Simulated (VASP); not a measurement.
# BaRhO3 (Pm-3m) in VASP: notebook

The runs below take BaRhO3 through single point, with LDA, PBEsol, BLYP.

Everything below comes from runs of VASP 6.6.1. Logs are shortened: lines on timing, memory, paths and dates and some standing lists are left out, and cuts for length are marked.

## Step 1: The cell of the first run

The structure is cubic, space group Pm-3m (No. 221). Conventional cell: a = 4.094 Å, b = 4.094 Å, c = 4.094 Å, α = 90.00°, β = 90.00°, γ = 90.00°. Ba (site symmetry m-3m) has 12 O at 2.90 Å and 8 Rh at 3.55 Å within 3.8 Å. Rh (site symmetry m-3m) has 6 O at 2.05 Å within 2.7 Å. O (site symmetry 4/mmm) has 2 Rh at 2.05 Å within 2.7 Å.

## Step 2: Single point, LDA

Contents of INCAR:

```
ALGO = Normal
EDIFF = 1E-6
ENCUT = 520
GGA = CA
ISIF = 2
ISMEAR = 1
LASPH = T
LCHARG = F
LREAL = F
LWAVE = F
NBANDS = 30
NELM = 100
PREC = Accurate
SIGMA = 0.1
```

Contents of KPOINTS:

```
k-points
0
Gamma
  5 5 5
```

Contents of POSCAR:

```
BaRhO3
1.0
    4.0944550000      0.0000000000      0.0000000000
    0.0000000000      4.0944550000      0.0000000000
    0.0000000000      0.0000000000      4.0944550000
Ba Rh O
1 1 3
Direct
    0.0000000000      0.0000000000      0.0000000000
    0.5000000000      0.5000000000      0.5000000000
    0.5000000000      0.0000000000      0.5000000000
    0.0000000000      0.5000000000      0.5000000000
    0.5000000000      0.5000000000      0.0000000000
```

Potentials or basis: VASP PAW LDA potentials, release 64 (Ba_sv, Rh_pv, O).

The run is started by

```sh
cat potpaw_LDA.64/Ba_sv/POTCAR potpaw_LDA.64/Rh_pv/POTCAR potpaw_LDA.64/O/POTCAR > POTCAR
mpirun -np 1 vasp_std > vasp.out
```

OUTCAR:

```text
EDIFF = 1E-6
   ENCUT = 520
   GGA = CA
   ISIF = 2
   ISMEAR = 1
   LASPH = T
   LREAL = F
   NELM = 100
   PREC = Accurate

 ion  position               nearest neighbor table
   1  0.000  0.000  0.000-   3 2.90   4 2.90   5 2.90   3 2.90   4 2.90   4 2.90   5 2.90   4 2.90
                             3 2.90   5 2.90   3 2.90   5 2.90   2 3.55   2 3.55   2 3.55   2 3.55
   2  0.500  0.500  0.500-   3 2.05   4 2.05   5 2.05   5 2.05   3 2.05   4 2.05   1 3.55   1 3.55
                             1 3.55   1 3.55   1 3.55   1 3.55   1 3.55   1 3.55
   3  0.500  0.000  0.500-   2 2.05   2 2.05   1 2.90   1 2.90   1 2.90   1 2.90
   4  0.000  0.500  0.500-   2 2.05   2 2.05   1 2.90   1 2.90   1 2.90   1 2.90
   5  0.500  0.500  0.000-   2 2.05   2 2.05   1 2.90   1 2.90   1 2.90   1 2.90

  LATTYP: Found a simple cubic cell.
 ALAT       =     4.0944550000

  Lattice vectors:

 A1 = (   4.0944550000,   0.0000000000,   0.0000000000)
 A2 = (   0.0000000000,   4.0944550000,   0.0000000000)
 A3 = (   0.0000000000,   0.0000000000,   4.0944550000)

Analysis of symmetry for initial positions (statically):
=====================================================================
 Subroutine PRICEL returns:
 Original cell was already a primitive cell.

 Routine SETGRP: Setting up the symmetry group for a
 simple cubic supercell.

 Subroutine GETGRP returns: Found 48 space group operations
[... 9 lines left out ...]

 Routine SETGRP: Setting up the symmetry group for a
 simple cubic supercell.

 Subroutine GETGRP returns: Found 48 space group operations
[... 11 lines left out ...]
                                     Primitive cell

  volume of cell :      68.6417

  direct lattice vectors                    reciprocal lattice vectors
     4.094455000  0.000000000  0.000000000     0.244232749  0.000000000  0.000000000
     0.000000000  4.094455000  0.000000000     0.000000000  0.244232749  0.000000000
     0.000000000  0.000000000  4.094455000     0.000000000  0.000000000  0.244232749

  length of vectors
     4.094455000  4.094455000  4.094455000     0.244232749  0.244232749  0.244232749

  position of ions in fractional coordinates (direct lattice)
     0.000000000  0.000000000  0.000000000
     0.500000000  0.500000000  0.500000000
     0.500000000  0.000000000  0.500000000
     0.000000000  0.500000000  0.500000000
     0.500000000  0.500000000  0.000000000

  ion indices of the primitive-cell ions
   primitive index   ion index
                 1           1
                 2           2
                 3           3
                 4           4
                 5           5

----------------------------------------------------------------------------------------

 KPOINTS: k-points

Automatic generation of k-mesh.
 Grid dimensions read from file:
 generate k-points for:    5    5    5

 Generating k-lattice:

  Cartesian coordinates                     Fractional coordinates (reciprocal lattice)
     0.048846550  0.000000000  0.000000000     0.200000000  0.000000000  0.000000000
     0.000000000  0.048846550  0.000000000     0.000000000  0.200000000  0.000000000
     0.000000000  0.000000000  0.048846550     0.000000000  0.000000000  0.200000000

  Length of vectors
     0.048846550  0.048846550  0.048846550

  Shift w.r.t. Gamma in fractional coordinates (k-lattice)
     0.000000000  0.000000000  0.000000000

 Subroutine IBZKPT returns following result:
 ===========================================

 Found     10 irreducible k-points:

 Following reciprocal coordinates:
            Coordinates               Weight
  0.000000  0.000000  0.000000      1.000000
  0.200000  0.000000  0.000000      6.000000
  0.400000  0.000000  0.000000      6.000000
  0.200000  0.200000  0.000000     12.000000
  0.400000  0.200000  0.000000     24.000000
  0.400000  0.400000  0.000000     12.000000
  0.200000  0.200000  0.200000      8.000000
  0.400000  0.200000  0.200000     24.000000
  0.400000  0.400000  0.200000     24.000000
  0.400000  0.400000  0.400000      8.000000
   k-points           NKPTS =     10   k-points in BZ     NKDIM =     10   number of bands    NBANDS=     30
   number of dos      NEDOS =    301   number of ions     NIONS =      5
   total plane-waves  NPLWV =  27000
   dimension x,y,z NGX =    30 NGY =   30 NGZ =   30
   dimension x,y,z NGXF=    60 NGYF=   60 NGZF=   60
   ions per type =               1   1   3
   NGX,Y,Z   is equivalent  to a cutoff of  12.18, 12.18, 12.18 a.u.
   NGXF,Y,Z  is equivalent  to a cutoff of  24.36, 24.36, 24.36 a.u.
 SYSTEM =  unknown system
   PREC   = accura    normal or accurate (medium, high low for compatibility)
   ISTART =      0    job   : 0-new  1-cont  2-samecut
   ICHARG =      2    charge: 1-file 2-atom 10-const
   ISPIN  =      1    spin polarized calculation?
   LNONCOLLINEAR =      F non collinear calculations
   LSORBIT =      F    spin-orbit coupling
   LASPH  =      T    aspherical Exc in radial PAW
   ENCUT  =  520.0 eV  38.22 Ry    6.18 a.u.   7.61  7.61  7.61*2*pi/ulx,y,z
   NELM   =    100;   NELMIN=  2; NELMDL= -5     # of ELM steps
   EDIFF  = 0.1E-05   stopping-criterion for ELM
   LREAL  =      F    real-space projection
   EDIFFG = 0.1E-04   stopping-criterion for IOM
   NSW    =      0    number of steps for IOM
   IBRION =     -1    ionic relax: 0-MD 1-quasi-New 2-CG
   NFREE  =      0    steps in history (QN), initial steepest desc. (CG)
   ISIF   =      2    stress and relaxation
   ISYM   =      2    0-nonsym 1-usesym 2-fastsym
   POTIM  = 0.5000    time-step for ionic-motion
   TEBEG  =    0.0;   TEEND  =   0.0 temperature during run
   PSTRESS=    0.0 pullay stress
   NELECT =      43.0000    total number of electrons
   NUPDOWN=      -1.0000    fix difference up-down
   EMIN   =  10.00;   EMAX   =-10.00  energy-range for DOS
   EFERMI =   0.00;   METHOD = LEGACY
   ISMEAR =     1;   SIGMA  =   0.10  broadening in eV -4-tet -1-fermi 0-gaus
   EFERMI_NEDOS =   21; number of points for ismear=-14 and -15
   IALGO  =     38    algorithm
   IMIX   =      4    mixing-type and parameters
     AMIX     =   0.40;   BMIX     =  1.00
     AMIX_MAG =   1.60;   BMIX_MAG =  1.00
  volume/ion in A,a.u.               =      13.73        92.64
  Fermi-wavevector in a.u.,A,eV,Ry     =   1.400774  2.647080 26.696931  1.962169
  Thomas-Fermi vector in A             =   2.523702
   LORBIT       =      0    0 simple, 1 ext, 2 COOP (PROOUT), +10 PAW based schemes
   GGA     = CA    functional components
   LHFCALC =     F    Hartree Fock is set to
   AEXX    =    0.0000 exact exchange contribution
   IVDW    =     0    specifies the selected vdW correction
   LEPSILON=     F    determine dielectric tensor
   LRPA    =     F    only Hartree local field effects (RPA)
 non-spin polarized calculation
 Methfessel and Paxton  Order N= 1 SIGMA  =   0.10
  energy-cutoff  :      520.00
  volume of cell :       68.64
 maximum number of plane-waves:      1863
   NGX = 15   NGY = 15   NGZ = 15

 number of electron      42.9999989 magnetization

 Free energy of the ion-electron system (eV)
  ---------------------------------------------------
  ext. energy  EPLUGINS =         0.00000000
  ---------------------------------------------------
  free energy    TOTEN  =       -36.01048194 eV

  energy without entropy =      -36.00271092  energy(sigma->0) =      -36.00789160

 E-fermi :   4.0715     XC(G=0): -11.6800

 val. band max:        4.0583598764   @ k =   0.4000   0.2000   0.2000
 cond. band min:       4.1019573521   @ k =   0.4000   0.4000   0.2000
 fundamental gap:      0.0435974758
 Fermi energy:         4.0714534830

 k-point     1 :       0.0000    0.0000    0.0000
  band No.  band energies     occupation
      1     -43.1676      2.00000
      2     -43.1676      2.00000
      3     -43.1676      2.00000
      4     -21.5314      2.00000
      5     -13.6107      2.00000
      6     -12.9141      2.00000
[... 22 lines left out ...]
     29      11.3857      0.00000
     30      11.3857      0.00000

 k-point     2 :       0.2000    0.0000    0.0000
  band No.  band energies     occupation
      1     -43.1696      2.00000
      2     -43.1675      2.00000
      3     -43.1675      2.00000
      4     -21.5022      2.00000
      5     -13.6166      2.00000
      6     -12.9040      2.00000
[... 22 lines left out ...]
     29      11.7516      0.00000
     30      11.7516      0.00000

 k-point     3 :       0.4000    0.0000    0.0000
  band No.  band energies     occupation
      1     -43.1729      2.00000
      2     -43.1673      2.00000
      3     -43.1673      2.00000
      4     -21.4540      2.00000
      5     -13.7056      2.00000
      6     -12.8874      2.00000
[... 22 lines left out ...]
     29      12.2836      0.00000
     30      12.6084      0.00000

 k-point     4 :       0.2000    0.2000    0.0000
  band No.  band energies     occupation
      1     -43.1695      2.00000
      2     -43.1695      2.00000
      3     -43.1674      2.00000
      4     -21.4757      2.00000
      5     -13.5632      2.00000
      6     -12.8954      2.00000
[... 22 lines left out ...]
     29      11.8028      0.00000
     30      12.1307      0.00000

 k-point     5 :       0.4000    0.2000    0.0000
  band No.  band energies     occupation
      1     -43.1728      2.00000
      2     -43.1693      2.00000
      3     -43.1673      2.00000
      4     -21.4320      2.00000
      5     -13.5621      2.00000
      6     -12.8660      2.00000
[... 22 lines left out ...]
     29      12.3418      0.00000
     30      13.3055      0.00000

 k-point     6 :       0.4000    0.4000    0.0000
  band No.  band energies     occupation
      1     -43.1726      2.00000
      2     -43.1726      2.00000
      3     -43.1671      2.00000
      4     -21.3958      2.00000
      5     -13.3179      2.00000
      6     -12.8599      2.00000
[... 22 lines left out ...]
     29      12.5923      0.00000
     30      14.1294      0.00000

 k-point     7 :       0.2000    0.2000    0.2000
  band No.  band energies     occupation
      1     -43.1694      2.00000
      2     -43.1694      2.00000
      3     -43.1694      2.00000
      4     -21.4514      2.00000
      5     -13.4770      2.00000
      6     -12.8727      2.00000
[... 22 lines left out ...]
     29      11.8775      0.00000
     30      12.6576      0.00000

 k-point     8 :       0.4000    0.2000    0.2000
  band No.  band energies     occupation
      1     -43.1726      2.00000
      2     -43.1692      2.00000
      3     -43.1692      2.00000
      4     -21.4114      2.00000
      5     -13.4138      2.00000
      6     -12.8352      2.00000
[... 22 lines left out ...]
     29      12.1242      0.00000
     30      14.0386      0.00000

 k-point     9 :       0.4000    0.4000    0.2000
  band No.  band energies     occupation
      1     -43.1725      2.00000
      2     -43.1725      2.00000
      3     -43.1691      2.00000
      4     -21.3775      2.00000
      5     -13.1589      2.00000
      6     -12.8160      2.00000
[... 22 lines left out ...]
     29      12.8016      0.00000
     30      14.8946      0.00000

 k-point    10 :       0.4000    0.4000    0.4000
  band No.  band energies     occupation
      1     -43.1723      2.00000
      2     -43.1723      2.00000
      3     -43.1723      2.00000
      4     -21.3476      2.00000
      5     -12.8781      2.00000
      6     -12.7421      2.00000
[... 22 lines left out ...]
     29      12.6648      0.00000
     30      14.8803      0.00000

------------------------ aborting loop because EDIFF is reached ----------------------------------------

  FORCE on cell =-STRESS in cart. coord.  units (eV):
  Direction    XX          YY          ZZ          XY          YZ          ZX
  --------------------------------------------------------------------------------------
  -------------------------------------------------------------------------------------
  Total       -6.2494849     -6.2494849     -6.2494849      0.0000000      0.0000000      0.0000000
  in kB     -145.8701726   -145.8701726   -145.8701726      0.0000000      0.0000000      0.0000000
  external PRESSURE =    -145.8701726 kB  Pullay stress =       0.0000000 kB

 VOLUME and BASIS-vectors are now :
 -----------------------------------------------------------------------------
  energy-cutoff  :      520.00
  volume of cell :       68.64
      direct lattice vectors                 reciprocal lattice vectors
     4.094455000  0.000000000  0.000000000     0.244232749  0.000000000  0.000000000
     0.000000000  4.094455000  0.000000000     0.000000000  0.244232749  0.000000000
     0.000000000  0.000000000  4.094455000     0.000000000  0.000000000  0.244232749

 POSITION                                       TOTAL-FORCE (eV/Angst)
 -----------------------------------------------------------------------------------
      0.00000      0.00000      0.00000         0.000000      0.000000      0.000000
      2.04723      2.04723      2.04723         0.000000      0.000000      0.000000
      2.04723      0.00000      2.04723         0.000000      0.000000      0.000000
      0.00000      2.04723      2.04723         0.000000      0.000000      0.000000
      2.04723      2.04723      0.00000         0.000000      0.000000      0.000000
 -----------------------------------------------------------------------------------
    total drift:                                0.000000      0.000000     -0.000000

  FREE ENERGIE OF THE ION-ELECTRON SYSTEM (eV)
  ---------------------------------------------------
  free  energy   TOTEN  =       -36.0104819447 eV

  energy  without entropy=      -36.0027109186  energy(sigma->0) =      -36.00789160
```

Run time: 7.2 s. Hardware: 1 thread of Intel Xeon 6975P-C (Granite Rapids), shared host; peak memory 0.16 GiB.

What came out:

- Free energy: -36.0105 eV
- Pressure: -14.6 GPa
- Band gap on the k mesh: zero (an odd number of electrons rules out a gap without spin polarisation)

Caveat: the cell stands under tension; spin-orbit coupling is left out, which moves the levels of the heavy elements; an odd number of electrons without spin polarisation forces a metal; a magnetic or distorted state may lie lower.

## Step 3: Single point, PBEsol

Contents of INCAR:

```
SYSTEM = BaRhO3
  PREC = Accurate
  ENCUT = 520
  EDIFF = 1E-7
  ISMEAR = 1
  SIGMA = 0.1
  LREAL = .False.
  LASPH = .True.
  NELM = 60
  ALGO = Normal
  ISIF = 2
  LWAVE = .False.
  LCHARG = .False.
  GGA = PS
  NBANDS = 30
```

Contents of KPOINTS:

```
Automatic mesh
0
Gamma
  5 5 5
  0 0 0
```

POSCAR is that of step 2.

Potentials or basis: VASP PAW PBE potentials, release 64 (Ba_sv, Rh_pv, O).

The run is started by

```sh
cat potpaw_PBE.64/Ba_sv/POTCAR potpaw_PBE.64/Rh_pv/POTCAR potpaw_PBE.64/O/POTCAR > POTCAR
mpirun -np 1 vasp_std > vasp.out
```

It took 9.9 s on 1 thread of Intel Xeon 6975P-C (Granite Rapids), shared host; peak memory 0.17 GiB.

The run converged. Its results:

```yaml
Free_energy: -33.7236 eV
Pressure: -10.2 GPa
Band_gap_on_the_k_mesh: zero (an odd number of electrons rules out a gap without spin polarisation)
```

Levels at points of the mesh, in eV from the Fermi level:
```tsv
k point	band 20	band 21	band 22	band 23	band 24	band 25
(0.00, 0.00, 0.00)	-1.32	-1.32	-1.32	-0.84	-0.84	4.13
```

Caveat: the cell stands under tension; the PAW data sets were made with another functional, which shifts forces and pressure a little; spin-orbit coupling is left out, which moves the levels of the heavy elements; an odd number of electrons without spin polarisation forces a metal; a magnetic or distorted state may lie lower.

(Continued in part 2 of 2.)
